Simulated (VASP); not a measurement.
# AgSbSeS (P4/mmm) in VASP: single point with r2SCAN

Aim: the single point of AgSbSeS with r2SCAN.

Everything below comes from runs of VASP 6.6.1. Logs are shortened: lines on timing, memory, paths and dates and some standing lists are left out, and cuts for length are marked.

## (1) The structure

It takes space group P4/mmm (No. 123, tetragonal). The conventional cell has a = 3.953 Å, b = 3.953 Å, c = 5.782 Å, α = 90.00°, β = 90.00°, γ = 90.00°. Around Ag (site symmetry 4/mmm) lie 4 Se at 2.80 Å and 2 S at 2.89 Å. Around Sb (site symmetry 4/mmm) lie 4 S at 2.80 Å and 2 Se at 2.89 Å. Se (site symmetry 4/mmm) is surrounded by 4 Ag at 2.80 Å and 2 Sb at 2.89 Å. S (site symmetry 4/mmm) is surrounded by 4 Sb at 2.80 Å and 2 Ag at 2.89 Å.

The cell comes from a database or a generator and needn't be the stable form of this composition.

## (2) Single point, r2SCAN

Contents of POSCAR:

```
AgSbSeS
1.0
    3.9533680000      0.0000000000      0.0000000000
    0.0000000000      3.9533680000      0.0000000000
    0.0000000000      0.0000000000      5.7819070000
Ag Sb Se S
1 1 1 1
Direct
    0.0000000000      0.0000000000      0.0000000000
    0.5000000000      0.5000000000      0.5000000000
    0.5000000000      0.5000000000      0.0000000000
    0.0000000000      0.0000000000      0.5000000000
```

Contents of INCAR.step1:

```
SYSTEM = AgSbSeS
PREC = Accurate
ENCUT = 520
ISMEAR = -1
SIGMA = 0.02
LREAL = .False.
LASPH = .True.
NELM = 100
NBANDS = 22
GGA = PE
ALGO = Normal
EDIFF = 1E-4
LWAVE = .True.
LCHARG = .False.
```

Contents of INCAR.step2:

```
SYSTEM = AgSbSeS
PREC = Accurate
ENCUT = 520
EDIFF = 1E-7
ISMEAR = -1
SIGMA = 0.02
LREAL = .False.
LASPH = .True.
NELM = 100
ALGO = Normal
ISIF = 2
LWAVE = .False.
LCHARG = .False.
METAGGA = R2SCAN
LMIXTAU = .True.
NBANDS = 22
ISTART = 1
```

Contents of KPOINTS:

```
regular mesh
0
Gamma
  5 5 4
  0 0 0
```

Potentials or basis: VASP PAW PBE potentials, release 64 (Ag, Sb, Se, S).

The run is started by

```sh
cat potpaw_PBE.64/Ag/POTCAR potpaw_PBE.64/Sb/POTCAR potpaw_PBE.64/Se/POTCAR potpaw_PBE.64/S/POTCAR > POTCAR
cp INCAR.step1 INCAR
mpirun -np 1 vasp_std > vasp.out
cp INCAR.step2 INCAR
mpirun -np 1 vasp_std > vasp.out
```

OUTCAR:

```text
SYSTEM = AgSbSeS
   PREC = Accurate
   ENCUT = 520
   EDIFF = 1E-7
   ISMEAR = -1
   LREAL = .False.
   LASPH = .True.
   NELM = 100
   ISIF = 2
   METAGGA = R2SCAN
   ISTART = 1

 ion  position               nearest neighbor table
   1  0.000  0.000  0.000-   3 2.80   3 2.80   3 2.80   3 2.80   4 2.89   4 2.89
   2  0.500  0.500  0.500-   4 2.80   4 2.80   4 2.80   4 2.80   3 2.89   3 2.89
   3  0.500  0.500  0.000-   1 2.80   1 2.80   1 2.80   1 2.80   2 2.89   2 2.89
   4  0.000  0.000  0.500-   2 2.80   2 2.80   2 2.80   2 2.80   1 2.89   1 2.89

  LATTYP: Found a simple tetragonal cell.
 ALAT       =     3.9533680000
 C/A-ratio  =     1.4625268885

  Lattice vectors:

 A1 = (   3.9533680000,   0.0000000000,   0.0000000000)
 A2 = (   0.0000000000,   3.9533680000,   0.0000000000)
 A3 = (   0.0000000000,   0.0000000000,   5.7819070000)

Analysis of symmetry for initial positions (statically):
=====================================================================
 Subroutine PRICEL returns:
 Original cell was already a primitive cell.

 Routine SETGRP: Setting up the symmetry group for a
 simple tetragonal supercell.

 Subroutine GETGRP returns: Found 16 space group operations
 (whereof 16 operations were pure point group operations)
 out of a pool of 16 trial point group operations.

The static configuration has the point symmetry D_4h.

Analysis of symmetry for dynamics (positions and initial velocities):
=====================================================================
 Subroutine PRICEL returns:
 Original cell was already a primitive cell.

 Routine SETGRP: Setting up the symmetry group for a
 simple tetragonal supercell.

 Subroutine GETGRP returns: Found 16 space group operations
 (whereof 16 operations were pure point group operations)
 out of a pool of 16 trial point group operations.

The dynamic configuration has the point symmetry D_4h.

 Subroutine INISYM returns: Found 16 space group operations
 (whereof 16 operations are pure point group operations),
 and found     1 'primitive' translations

----------------------------------------------------------------------------------------

                                     Primitive cell

  volume of cell :      90.3661

  direct lattice vectors                    reciprocal lattice vectors
     3.953368000  0.000000000  0.000000000     0.252948878  0.000000000  0.000000000
     0.000000000  3.953368000  0.000000000     0.000000000  0.252948878  0.000000000
     0.000000000  0.000000000  5.781907000     0.000000000  0.000000000  0.172953318

  length of vectors
     3.953368000  3.953368000  5.781907000     0.252948878  0.252948878  0.172953318

  position of ions in fractional coordinates (direct lattice)
     0.000000000  0.000000000  0.000000000
     0.500000000  0.500000000  0.500000000
     0.500000000  0.500000000  0.000000000
     0.000000000  0.000000000  0.500000000

  ion indices of the primitive-cell ions
   primitive index   ion index
                 1           1
                 2           2
                 3           3
                 4           4

----------------------------------------------------------------------------------------

 KPOINTS: regular mesh

Automatic generation of k-mesh.
 Grid dimensions read from file:
 generate k-points for:    5    5    4

 Generating k-lattice:

  Cartesian coordinates                     Fractional coordinates (reciprocal lattice)
     0.050589776  0.000000000  0.000000000     0.200000000  0.000000000  0.000000000
     0.000000000  0.050589776  0.000000000     0.000000000  0.200000000  0.000000000
     0.000000000  0.000000000  0.043238329     0.000000000  0.000000000  0.250000000

  Length of vectors
     0.050589776  0.050589776  0.043238329

  Shift w.r.t. Gamma in fractional coordinates (k-lattice)
     0.000000000  0.000000000  0.000000000

 Subroutine IBZKPT returns following result:
 ===========================================

 Found     18 irreducible k-points:

 Following reciprocal coordinates:
            Coordinates               Weight
  0.000000  0.000000  0.000000      1.000000
  0.200000  0.000000  0.000000      4.000000
  0.400000  0.000000  0.000000      4.000000
  0.200000  0.200000  0.000000      4.000000
  0.400000  0.200000  0.000000      8.000000
  0.400000  0.400000  0.000000      4.000000
[... 10 lines left out ...]
  0.400000  0.200000  0.500000      8.000000
  0.400000  0.400000  0.500000      4.000000
   k-points           NKPTS =     18   k-points in BZ     NKDIM =     18   number of bands    NBANDS=     22
   number of dos      NEDOS =    301   number of ions     NIONS =      4
   total plane-waves  NPLWV =  43200
   dimension x,y,z NGX =    30 NGY =   30 NGZ =   48
   dimension x,y,z NGXF=    60 NGYF=   60 NGZF=   96
   ions per type =               1   1   1   1
   NGX,Y,Z   is equivalent  to a cutoff of  12.62, 12.62, 13.80 a.u.
   NGXF,Y,Z  is equivalent  to a cutoff of  25.23, 25.23, 27.60 a.u.
 SYSTEM =  AgSbSeS
   PREC   = accura    normal or accurate (medium, high low for compatibility)
   ISTART =      1    job   : 0-new  1-cont  2-samecut
   ICHARG =      0    charge: 1-file 2-atom 10-const
   ISPIN  =      1    spin polarized calculation?
   LNONCOLLINEAR =      F non collinear calculations
   LSORBIT =      F    spin-orbit coupling
   LASPH  =      T    aspherical Exc in radial PAW
   ENCUT  =  520.0 eV  38.22 Ry    6.18 a.u.   7.35  7.35 10.75*2*pi/ulx,y,z
   NELM   =    100;   NELMIN=  2; NELMDL=  0     # of ELM steps
   EDIFF  = 0.1E-06   stopping-criterion for ELM
   LREAL  =      F    real-space projection
   EDIFFG = 0.1E-05   stopping-criterion for IOM
   NSW    =      0    number of steps for IOM
   IBRION =     -1    ionic relax: 0-MD 1-quasi-New 2-CG
   NFREE  =      0    steps in history (QN), initial steepest desc. (CG)
   ISIF   =      2    stress and relaxation
   ISYM   =      2    0-nonsym 1-usesym 2-fastsym
   POTIM  = 0.5000    time-step for ionic-motion
   TEBEG  =    0.0;   TEEND  =   0.0 temperature during run
   PSTRESS=    0.0 pullay stress
   NELECT =      28.0000    total number of electrons
   NUPDOWN=      -1.0000    fix difference up-down
   EMIN   =  10.00;   EMAX   =-10.00  energy-range for DOS
   EFERMI =   0.00;   METHOD = LEGACY
   ISMEAR =    -1;   SIGMA  =   0.02  broadening in eV -4-tet -1-fermi 0-gaus
   EFERMI_NEDOS =   21; number of points for ismear=-14 and -15
   IALGO  =     38    algorithm
   IMIX   =      4    mixing-type and parameters
     AMIX     =   0.40;   BMIX     =  1.00
     AMIX_MAG =   1.60;   BMIX_MAG =  1.00
  volume/ion in A,a.u.               =      22.59       152.46
  Fermi-wavevector in a.u.,A,eV,Ry     =   1.107794  2.093427 16.697170  1.227207
  Thomas-Fermi vector in A             =   2.244313
   LORBIT       =      0    0 simple, 1 ext, 2 COOP (PROOUT), +10 PAW based schemes
   METAGGA = R2SCAN    functional components
   LHFCALC =     F    Hartree Fock is set to
   AEXX    =    0.0000 exact exchange contribution
   IVDW    =     0    specifies the selected vdW correction
   LEPSILON=     F    determine dielectric tensor
   LRPA    =     F    only Hartree local field effects (RPA)
 non-spin polarized calculation
  energy-cutoff  :      520.00
  volume of cell :       90.37
 maximum number of plane-waves:      2462
 NGX is ok and might be reduce to    30
   NGX = 15   NGY = 15   NGZ = 21

 number of electron      28.0000005 magnetization

 Free energy of the ion-electron system (eV)
  ---------------------------------------------------
  ext. energy  EPLUGINS =         0.00000000
  ---------------------------------------------------
  free energy    TOTEN  =       -69.88702035 eV

  energy without entropy =      -69.88392859  energy(sigma->0) =      -69.88547447

 E-fermi :   6.0273     XC(G=0): -10.6560

 val. band max:        5.9023197052   @ k =   0.4000   0.0000   0.2500
 cond. band min:       6.0333319742   @ k =   0.4000   0.2000   0.5000
 fundamental gap:      0.1310122689
 Fermi energy:         6.0273454467

 k-point     1 :       0.0000    0.0000    0.0000
  band No.  band energies     occupation
      1      -9.2240      2.00000
      2      -7.2822      2.00000
      3      -1.4581      2.00000
      4      -0.1099      2.00000
      5       1.4305      2.00000
      6       1.4305      2.00000
[... 14 lines left out ...]
     21      13.4312      0.00000
     22      14.5271      0.00000

 k-point     2 :       0.2000    0.0000    0.0000
  band No.  band energies     occupation
      1      -8.9478      2.00000
      2      -7.2387      2.00000
      3      -2.5742      2.00000
      4       0.0907      2.00000
      5       1.5674      2.00000
      6       1.6430      2.00000
[... 14 lines left out ...]
     21      13.6982      0.00000
     22      14.6210      0.00000

 k-point     3 :       0.4000    0.0000    0.0000
  band No.  band energies     occupation
      1      -8.2506      2.00000
      2      -7.3817      2.00000
      3      -3.8169      2.00000
      4       0.4910      2.00000
      5       0.7800      2.00000
      6       1.2538      2.00000
[... 14 lines left out ...]
     21      14.0016      0.00000
     22      14.4529      0.00000
[... 326 lines left out ...]
 k-point    17 :       0.4000    0.2000    0.5000
  band No.  band energies     occupation
      1      -7.9160      2.00000
      2      -7.2439      2.00000
      3      -4.4553      2.00000
      4       0.7340      2.00000
      5       0.8028      2.00000
      6       1.3025      2.00000
[... 14 lines left out ...]
     21      13.4609      0.00000
     22      14.9564      0.00000

 k-point    18 :       0.4000    0.4000    0.5000
  band No.  band energies     occupation
      1      -7.5655      2.00000
      2      -7.1657      2.00000
      3      -3.9871      2.00000
      4      -0.4667      2.00000
      5       0.3051      2.00000
      6       1.2536      2.00000
[... 14 lines left out ...]
     21      12.6508      0.00000
     22      15.3849      0.00000

------------------------ aborting loop because EDIFF is reached ----------------------------------------

  FORCE on cell =-STRESS in cart. coord.  units (eV):
  Direction    XX          YY          ZZ          XY          YZ          ZX
  --------------------------------------------------------------------------------------
  -------------------------------------------------------------------------------------
  Total       -1.0671923     -1.0671923     -0.5144866      0.0000000      0.0000000      0.0000000
  in kB      -18.9211570    -18.9211570     -9.1217685      0.0000000      0.0000000      0.0000000
  external PRESSURE =     -15.6546942 kB  Pullay stress =       0.0000000 kB

 VOLUME and BASIS-vectors are now :
 -----------------------------------------------------------------------------
  energy-cutoff  :      520.00
  volume of cell :       90.37
      direct lattice vectors                 reciprocal lattice vectors
     3.953368000  0.000000000  0.000000000     0.252948878  0.000000000  0.000000000
     0.000000000  3.953368000  0.000000000     0.000000000  0.252948878  0.000000000
     0.000000000  0.000000000  5.781907000     0.000000000  0.000000000  0.172953318

 POSITION                                       TOTAL-FORCE (eV/Angst)
 -----------------------------------------------------------------------------------
      0.00000      0.00000      0.00000         0.000000      0.000000      0.000000
      1.97668      1.97668      2.89095         0.000000      0.000000      0.000000
      1.97668      1.97668      0.00000         0.000000      0.000000      0.000000
      0.00000      0.00000      2.89095         0.000000      0.000000      0.000000
 -----------------------------------------------------------------------------------
    total drift:                                0.000000      0.000000      0.000000

  FREE ENERGIE OF THE ION-ELECTRON SYSTEM (eV)
  ---------------------------------------------------
  free  energy   TOTEN  =       -69.8870203514 eV

  energy  without entropy=      -69.8839285904  energy(sigma->0) =      -69.88547447
```

Run time: 66 s. Hardware: 1 thread of Intel Xeon 6975P-C (Granite Rapids), shared host; peak memory 0.23 GiB.

What came out:

- Free energy: -69.8870 eV
- Pressure: -1.6 GPa
- Band gap on the k mesh: none (metal or under the smearing width)

Stress tensor (GPa, compression positive):
```
-1.89  0.00  0.00
 0.00 -1.89  0.00
 0.00  0.00 -0.91
```

Caveat: the PAW data sets were made with another functional, which shifts forces and pressure a little.
